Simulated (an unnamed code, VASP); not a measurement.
# Cross-check of BaS2 between VASP and the unnamed code

One calculation is typed for both programs; each brings its own data sets and cutoff. How far apart do they land?

Calculated with the unnamed code; plane waves, with VASP 6.6.1 beside it; single point at LDA.

## Step 1: The starting structure

Symmetry: C2/c, No. 15, monoclinic system. The conventional cell has a = 9.299 Å, b = 4.736 Å, c = 8.993 Å, α = 90.00°, β = 118.37°, γ = 90.00°. Nearest to Ba lie 8 S at 3.15 to 3.22 Å. S has 1 S at 2.12 Å and 4 Ba at 3.15 to 3.22 Å nearest. Farther neighbours and most contacts between anions are not listed.

## Step 2: VASP: single point, LDA

A single point gives forces, pressure and levels at one fixed geometry, so differences don't come from the geometry; what else differs is listed under the comparison.

Lines of VASP's logs that name or quote its potential files are left out.

Input file INCAR:

```
SYSTEM = BaS2
PREC = Accurate
ENCUT = 400
EDIFF = 1E-07
NELM = 100
ISMEAR = 0
SIGMA = 0.01
LREAL = .FALSE.
ALGO = Normal
GGA = CA
NBANDS = 28
LORBIT = 11
LWAVE = .FALSE.
LCHARG = .FALSE.
KPAR = 2
```

Input file POSCAR:

```
BaS2
1.0
    4.6495000000     -2.3680000000      0.0000000000
    4.6495000000      2.3680000000      0.0000000000
   -4.2731459039      0.0000000000      7.9129181143
Ba S
2 4
Direct
    0.1446000000      0.8554000000      0.2500000000
    0.8554000000      0.1446000000      0.7500000000
    0.5148000000      0.8058000000      0.0206000000
    0.1942000000      0.4852000000      0.4794000000
    0.4852000000      0.1942000000      0.9794000000
    0.8058000000      0.5148000000      0.5206000000
```

Input file KPOINTS:

```
Automatic mesh
0
Gamma
5 5 3
0 0 0
```

PAW data sets: Ba_sv_GW and S (PBE family, release 64).

Started as:

```console
$ mpirun -np 2 vasp_std
```

Numbers of over 12 decimals in the logs are rounded to 6 here.

The program printed:

```text
[banner, memory and clock lines left out]
running    2 mpi-ranks, on    1 nodes
 distrk:  each k-point on    1 cores,    2 groups
 distr:  one band on    1 cores,    1 groups

 POSCAR found type information on POSCAR BaS
 POSCAR found :  2 types and       6 ions
|                                                                             |
|               ----> ADVICE to this user running VASP <----                  |
|                                                                             |
|     You enforced a specific xc type in the INCAR file but a different       |
|     [... a line on the potential file left out ...]
|     I HOPE YOU KNOW WHAT YOU ARE DOING!                                     |
|                                                                             |

 LDA part: xc-table for (Slater(with rela. corr.)+CA(PZ))
 , standard interpolation
 POSCAR, INCAR and KPOINTS ok, starting setup
 FFT: planning ... GRIDC
 FFT: planning ... GRID_SOFT
 FFT: planning ... GRID
 WAVECAR not read
 entering main loop
       N       E                     dE             d eps       ncg     rms          rms(c)
DAV:   1     0.450636845838E+03    0.45064E+03   -0.14370E+04  1344   0.113E+03
DAV:   2     0.245297026841E+02   -0.42611E+03   -0.41904E+03  2160   0.492E+02
DAV:   3    -0.334026257628E+02   -0.57932E+02   -0.56248E+02  2304   0.176E+02
DAV:   4    -0.360898509370E+02   -0.26872E+01   -0.26746E+01  2272   0.531E+01
DAV:   5    -0.361229893419E+02   -0.33138E-01   -0.33050E-01  2296   0.633E+00    0.118E+01
DAV:   6    -0.351772560724E+02    0.94573E+00   -0.17774E+00  1880   0.565E+00    0.710E+00
DAV:   7    -0.350620944621E+02    0.11516E+00   -0.13884E+00  2112   0.532E+00    0.188E+00
DAV:   8    -0.350439497912E+02    0.18145E-01   -0.26714E-01  1864   0.257E+00    0.674E-01
DAV:   9    -0.350439203429E+02    0.29448E-04   -0.21140E-02  2144   0.991E-01    0.308E-01
DAV:  10    -0.350438415742E+02    0.78769E-04   -0.13642E-03  1872   0.216E-01    0.173E-01
DAV:  11    -0.350438982047E+02   -0.56630E-04   -0.67332E-04  2280   0.163E-01    0.582E-02
DAV:  12    -0.350438693996E+02    0.28805E-04   -0.80387E-05  1912   0.509E-02    0.261E-02
DAV:  13    -0.350438674721E+02    0.19274E-05   -0.20272E-05  2264   0.270E-02    0.106E-02
DAV:  14    -0.350438674419E+02    0.30246E-07   -0.30316E-06  1952   0.834E-03    0.233E-03
DAV:  15    -0.350438674678E+02   -0.25890E-07   -0.56913E-07  1776   0.541E-03
   1 F= -.35043867E+02 E0= -.35043867E+02  d E =-.270299E-65
```

OUTCAR, selected parts (step 2):

```text
ion  position               nearest neighbor table
   1  0.145  0.855  0.250-
   2  0.855  0.145  0.750-
   3  0.515  0.806  0.021-   5 2.12
   4  0.194  0.485  0.479-   6 2.12
   5  0.485  0.194  0.979-   3 2.12
   6  0.806  0.515  0.521-   4 2.12

  LATTYP: Found a base centered monoclinic cell.
 ALAT       =     9.2990000000
 B/A-ratio  =     0.5093020755
 C/A-ratio  =     0.9670932358
 COS(beta)  =    -0.4751635610

 Subroutine GETGRP returns: Found  4 space group operations
 (whereof  2 operations were pure point group operations)

The static configuration has the point symmetry S_2 .
 The point group associated with its full space group is C_2h.

 Found     24 irreducible k-points:

   k-points           NKPTS =     24   k-points in BZ     NKDIM =     24   number of bands    NBANDS=     28

   dimension x,y,z NGX =    36 NGY =   36 NGZ =   60
   dimension x,y,z NGXF=    72 NGYF=   72 NGZF=  120

   ENCUT  =  400.0 eV  29.40 Ry    5.42 a.u.   8.51  8.51 14.67*2*pi/ulx,y,z

   NELECT =      44.0000    total number of electrons

 k-points in reciprocal lattice and weights: Automatic mesh
   0.00000000  0.00000000  0.00000000       0.013
   0.20000000 -0.00000000  0.00000000       0.053
   0.40000000  0.00000000  0.00000000       0.053
   0.20000000  0.20000000  0.00000000       0.027
   0.40000000  0.20000000  0.00000000       0.053
  -0.40000000  0.20000000 -0.00000000       0.053
  -0.20000000  0.20000000  0.00000000       0.027
   0.40000000  0.40000000  0.00000000       0.027
  -0.40000000  0.40000000  0.00000000       0.027
[...]
-0.20000000 -0.40000000  0.33333333       0.053
  -0.20000000 -0.20000000  0.33333333       0.027

 average (electrostatic) potential at core
       1 -81.6120       2 -81.6120       3 -87.3535       4 -87.3535       5 -87.3535
       6 -87.3535

 E-fermi :   3.4328

 k-point     1 :       0.0000    0.0000    0.0000
  band No.  band energies     occupation
    ...
     18       1.0179      2.00000
     19       2.2849      2.00000
     20       2.5489      2.00000
     21       2.9922      2.00000
     22       3.2245      2.00000
     23       6.0114      0.00000
     24       6.5820      0.00000
     25       6.8553      0.00000
     26       7.2738      0.00000
     27       7.4752      0.00000
    ...

 k-point     2 :       0.2000   -0.0000    0.0000
  band No.  band energies     occupation
    ...
     18       0.8496      2.00000
     19       2.3618      2.00000
     20       2.5905      2.00000
     21       3.0020      2.00000
     22       3.1493      2.00000
     23       6.4735      0.00000
     24       6.5980      0.00000
     25       6.8925      0.00000
     26       7.0784      0.00000
     27       7.6435      0.00000
    ...

 k-point     3 :       0.4000    0.0000    0.0000
  band No.  band energies     occupation
    ...
     18       0.6908      2.00000
     19       2.2035      2.00000
     20       2.7720      2.00000
     21       3.1415      2.00000
     22       3.2527      2.00000
     23       5.2029      0.00000
     24       6.6642      0.00000
     25       7.2237      0.00000
     26       7.6981      0.00000
     27       8.1495      0.00000
    ...

  Total       -3.3681716     -2.3226226     -2.2371311      0.0000000      0.0000000     -0.1350954
  in kB      -30.9706398    -21.3567231    -20.5706208      0.0000000      0.0000000     -1.2422147
  external PRESSURE =     -24.2993279 kB  Pullay stress =       0.0000000 kB

  energy-cutoff  :      400.00
  volume of cell :      174.24
      direct lattice vectors                 reciprocal lattice vectors
     4.649500000 -2.368000000  0.000000000     0.107538445 -0.211148649  0.058073072
     4.649500000  2.368000000  0.000000000     0.107538445  0.211148649  0.058073072
    -4.273145904  0.000000000  7.912918114     0.000000000  0.000000000  0.126375629

 POSITION                                       TOTAL-FORCE (eV/Angst)
 -----------------------------------------------------------------------------------
      3.58121      1.68317      1.97823        -0.000000      0.061453      0.000000
      1.44464     -1.68317      5.93469        -0.000000     -0.061453      0.000000
      6.05210      0.68909      0.16301         0.031222      0.004287      0.035662
      1.11032      0.68909      3.79345        -0.031222      0.004287     -0.035662
     -1.02625     -0.68909      7.74991        -0.031222     -0.004287     -0.035662
      3.91553     -0.68909      4.11947         0.031222     -0.004287      0.035662
 -----------------------------------------------------------------------------------
    total drift:                               -0.000000     -0.000000     -0.000000

  FREE ENERGIE OF THE ION-ELECTRON SYSTEM (eV)
  ---------------------------------------------------
  free  energy   TOTEN  =       -35.0438674678 eV

  energy  without entropy=      -35.0438674678  energy(sigma->0) =      -35.04386747

 total charge
# of ion       s       p       d       f       tot
--------------------------------------------------
    1        1.879   4.499   0.120   0.017   6.514
    2        1.879   4.499   0.120   0.017   6.514
    3        1.333   2.320   0.000   0.000   3.653
    4        1.333   2.320   0.000   0.000   3.653
    5        1.333   2.320   0.000   0.000   3.653
    6        1.333   2.320   0.000   0.000   3.653
--------------------------------------------------
tot          9.090  18.277   0.240   0.033  27.640

[... 3 further parts left out ...]
```

The gap is read on the k-mesh alone, so it is an upper bound where the band edges lie off the mesh. The PAW data sets were made with PBE, though LDA sets exist; this is a small mismatch.

## Step 3: unnamed code: single point, LDA

The unnamed code runs on its default PAW (the set named soft_2) files.

The same cell, functional (in two slightly different forms), mesh and smearing now go to the unnamed code, which takes its cutoff from its data sets.

Input file input.yaml:

```yaml
crystal:
  lattice:
    - [4.6495, -2.368, 0.0]
    - [4.6495, 2.368, 0.0]
    - [-4.2731459039, 0.0, 7.9129181143]
  atoms:
    - { symbol: Ba, position: [0.1446, 0.8554, 0.25] }
    - { symbol: Ba, position: [0.8554, 0.1446, 0.75] }
    - { symbol: S, position: [0.5148, 0.8058, 0.0206] }
    - { symbol: S, position: [0.1942, 0.4852, 0.4794] }
    - { symbol: S, position: [0.4852, 0.1942, 0.9794] }
    - { symbol: S, position: [0.8058, 0.5148, 0.5206] }
hamiltonian:
  xc: lda
  pseudopotentials: { kind: paw }
kpoints:
  mp_grid: { grid: [5, 5, 3] }
scf:
  occupations: { method: gaussian, width: 0.01 }
  n_extra_bands: 5
output:
  forces: true
  stress: true
  eigenvalues: true
```

Started as:

```console
$ dft run input.yaml --threads 4 --pin off --max-ram 9216MiB --backend cpu --events-out ev --progress --plain --runs-dir out
```

The program printed:

```text
scf.n_extra_bands = 5 over 22 filled bands (N_el = 44.0): the run solves 27 bands
Engine: dft, aarch64-unknown-linux-gnu
Pseudopotentials: kind: paw
Pseudopotential: Ba, paw, valence charge 10, recommended cutoff 420 eV (normal), Ba.paw
Pseudopotential: S, paw, valence charge 6, recommended cutoff 420 eV (normal), S.paw
Functional definition: SPW92
  exchange = slater_x
  correlation = pw_c
Crystal: 6 atoms, lattice volume = 174.243 Å³
Basis set: ecut = 420 eV, 3407 PW (Γ)
Bands: 27, of which v1, the nominal top of the filled ones, is band 22 counted from 1 (21 counted from 0)
Symmetry: 4 space group operations
Space group: C2/c (ITA 15), of the structure as read, at distance tolerance 5.6e-5 Å
k-points: 24 of 75
Non-local potential: Ba, projectors of the file, l = 0: 3, l = 1: 2, l = 2: 2, l = 3: 2
Non-local potential: S, projectors of the file, l = 0: 2, l = 1: 2, l = 2: 2
PAW form: soft (Blöchl's): semilocal exchange-correlation on the pseudo side does not see the compensation charge
PAW frozen core: Ba, regenerated for the run's functional, and the local potential with it (the file was generated under x = pbe(κ = 0.804, μ = 0.219515), c = pbe(β = 0.066725))
PAW frozen core: S, regenerated for the run's functional, and the local potential with it (the file was generated under x = pbe(κ = 0.804, μ = 0.219515), c = pbe(β = 0.066725))
PAW one-centre angular grid: Ba, 194 points (default); XC on 64 Gauss nodes
PAW one-centre angular grid: S, 110 points (default); XC on 64 Gauss nodes
Initial density: superposition of atomic densities (neutral atoms: chi_scale 0, normalization atom), corrected by the library's trained network
Initial wavefunctions: pseudopotential atomic-orbital guess
Functional: x = slater, c = lda
SCF iter   1: F=—  HF=-15046.245973 eV  |F-HF|=—  |Δ(HF+E_count)|=         —  Δρ=5.30e-3  dr2=5.83e-2  ethr=1.77e-3  ⟨swp⟩=9.1  Hψ=3870  notcnv=0
preconditioner: auto → Resta (q_TF=auto, 2.169 Å⁻¹)  ε∞=3.9  [insulator: Δε(μ)=1.740 eV  Ē_g=10.429 eV  σ=0.010 eV  W_gap=1.00  n_scr=30 (ndim 8)  ℏωp=17.8 eV  f_vac=0.007  D(μ)=0.00/eV (n_scr^D=0)  ε∞_Penn≈3.9]
SCF iter   2: F=—  HF=-15046.232740 eV  |F-HF|=—  |Δ(HF+E_count)|=   1.32e-2  Δρ=2.75e-3  dr2=1.27e-2  ethr=1.33e-4  ⟨swp⟩=3.4  Hψ=1175  notcnv=0  defer=24
SCF iter   3: F=—  HF=-15046.229771 eV  |F-HF|=—  |Δ(HF+E_count)|=   2.97e-3  Δρ=4.50e-4  dr2=3.45e-4  ethr=2.89e-5  ⟨swp⟩=3.0  Hψ=995  notcnv=0  defer=24
SCF iter   4: F=—  HF=-15046.229796 eV  |F-HF|=—  |Δ(HF+E_count)|=   2.41e-5  Δρ=8.92e-5  dr2=1.82e-5  ethr=7.84e-7  ⟨swp⟩=3.0  Hψ=1160  notcnv=0  defer=24
SCF iter   5: F=—  HF=-15046.229852 eV  |F-HF|=—  |Δ(HF+E_count)|=   5.61e-5  Δρ=2.39e-5  dr2=1.29e-6  ethr=4.14e-8  ⟨swp⟩=2.8  Hψ=1128  notcnv=0  defer=24
SCF iter   6: F=-15046.229852 eV  HF=-15046.229852 eV  |F-HF|=1.85e-8  |Δ(HF+E_count)|=   7.98e-7  Δρ=4.27e-6  dr2=4.82e-8  ethr=2.27e-10  ⟨swp⟩=10.3  Hψ=3158  notcnv=0
SCF 1 converged in 6 iterations: F = -15046.229852 eV  dr2 = 4.82e-8
  greatest PAW one-centre occupation: 0.955 electrons in one spin orbital (limit 2), on the Ba atom at site 1 (counted from 0), in its partial waves of l = 0
SCF converged after 6 iterations
Free energy (F): -15046.229852 eV
Harris-Foulkes:  -15046.229852 eV  (|F-HF|=1.85e-8)
Internal energy: -15046.229852 eV  (E = F + TS)
E sigma→0 (E₀):  -15046.229852 eV
Fermi energy:    6.544214 eV
--- Per-component energies (eV) ---
  E_band       = -134.634706
  E_kinetic    = 767.049141
  E_local      = -1135.888502  (includes V_loc(G=0)·N_el)
  E_nonlocal   = 237.889538
  E_hartree    = 359.999780
  E_xc         = -720.185981
  E_vxc        = -624.470098  (∫ρ·V_xc dr)
  E_paw        = -12390.424893  (= ΣΔE_a)
  E_vpaw       = -99.218086  (= ΣTr[D̂ρ^β])
  E_aug_tail   = 0.000002  (compensation charges beyond the density's cutoff)
  E_ewald      = -2165.846759
  E_core_change = 1.177821  (= ΣΔE_core)
  E_smearing   = -0.000000  (= −TS)
  E_closure    = -0.000000  (closes the sum)
  Σ components = -15046.229852   (vs F -15046.229852, Δ=0.00e0)
--- Forces (eV/Å), atoms counted from 1 ---
  atom   1  Ba     0.00000000     0.06067839     0.00000000
  atom   2  Ba    -0.00000000    -0.06067839    -0.00000000
  atom   3  S      0.01691400    -0.00572345     0.03824706
  atom   4  S     -0.01691400    -0.00572345    -0.03824706
  atom   5  S     -0.01691400     0.00572345    -0.03824706
  atom   6  S      0.01691400     0.00572345     0.03824706
  max |Σ_I F_I| component: 0.00e0 eV/Å
--- Stress (GPa, compression-positive) ---
       -3.071683      -0.000000      -0.138123
       -0.000000      -2.112590      -0.000000
       -0.138123      -0.000000      -2.046201
  P = ⅓ Tr σ = -2.4102 GPa (-24.102 kbar)
--- Band table (eV; the first three rows and the last of 24) ---
  k-point 0: bands = [... 18 lower, 4.6383, 4.9012, 5.3399, 5.5749, 8.3606, 8.9128, 9.1947, 9.6140, ... 1 higher]
  k-point 1: bands = [... 18 lower, 4.8298, 5.0624, 5.2157, 5.3620, 8.2819, 8.6493, 9.2574, 9.6181, ... 1 higher]
  k-point 2: bands = [... 18 lower, 4.7141, 4.9416, 5.3513, 5.4977, 8.8134, 8.9355, 9.2220, 9.4023, ... 1 higher]
  k-point 23: bands = [... 18 lower, 4.8112, 4.9505, 5.1857, 5.2819, 7.5172, 7.5322, 9.2763, 9.8098, ... 1 higher]
```

Elapsed: 3 s, on 4 threads of Arm Neoverse N1, shared host; peak memory 0.49 GiB; 11 s of CPU time.

The run ends at a pressure of -2.41 GPa, with forces up to 0.061 eV/Å.

## Step 4: Side by side

Known differences besides the PAW data sets themselves: the two LDA forms differ slightly; the cutoff is 420 eV in the unnamed code and 400 eV in VASP; the unnamed code makes its cores anew for this functional, VASP keeps those of its PBE data sets. Total energies have different zeros and are not compared.

Both answers:

| quantity | unnamed code | VASP | difference |
| --- | --- | --- | --- |
| gap on the k mesh (eV) | 1.764 | 1.796 | -0.033 |

Forces (eV/Å; atoms numbered as in POSCAR):

```csv
atom,"unnamed code x, y, z","VASP x, y, z"
Ba1,"0.000, 0.061, 0.000","0.000, 0.061, 0.000"
Ba2,"0.000, -0.061, 0.000","0.000, -0.061, 0.000"
S3,"0.017, -0.006, 0.038","0.031, 0.004, 0.036"
S4,"-0.017, -0.006, -0.038","-0.031, 0.004, -0.036"
S5,"-0.017, 0.006, -0.038","-0.031, -0.004, -0.036"
S6,"0.017, 0.006, 0.038","0.031, -0.004, 0.036"
```

The forces differ by 8.3 meV/Å r.m.s., which is 27.4 % of the r.m.s. force of 0.03 eV/Å (both taken over all components).

## Step 5: Outcome

```
r.m.s. force difference (single point, LDA) : 8.3 meV/Å
```

**Reading.** The r.m.s. force difference is 8.3 meV/Å (single point, LDA), within the 12 meV/Å picked in this series as the mark of a large difference. Differences of this kind measure data sets and numerical settings, not the functional's error against experiment.

[Lines on the potential files, build, host, timing and source positions are cut from VASP's logs without a mark.]

[Logs are printed without paths, hosts, clocks, repeated set-up lines and the standing remarks that a program may print on its own settings, such as how far it seeks lower states.]

[Hosts, paths, dates, database ids (printed as entryN), source tags and the programs' standing remarks are cut or masked in the printed files.]
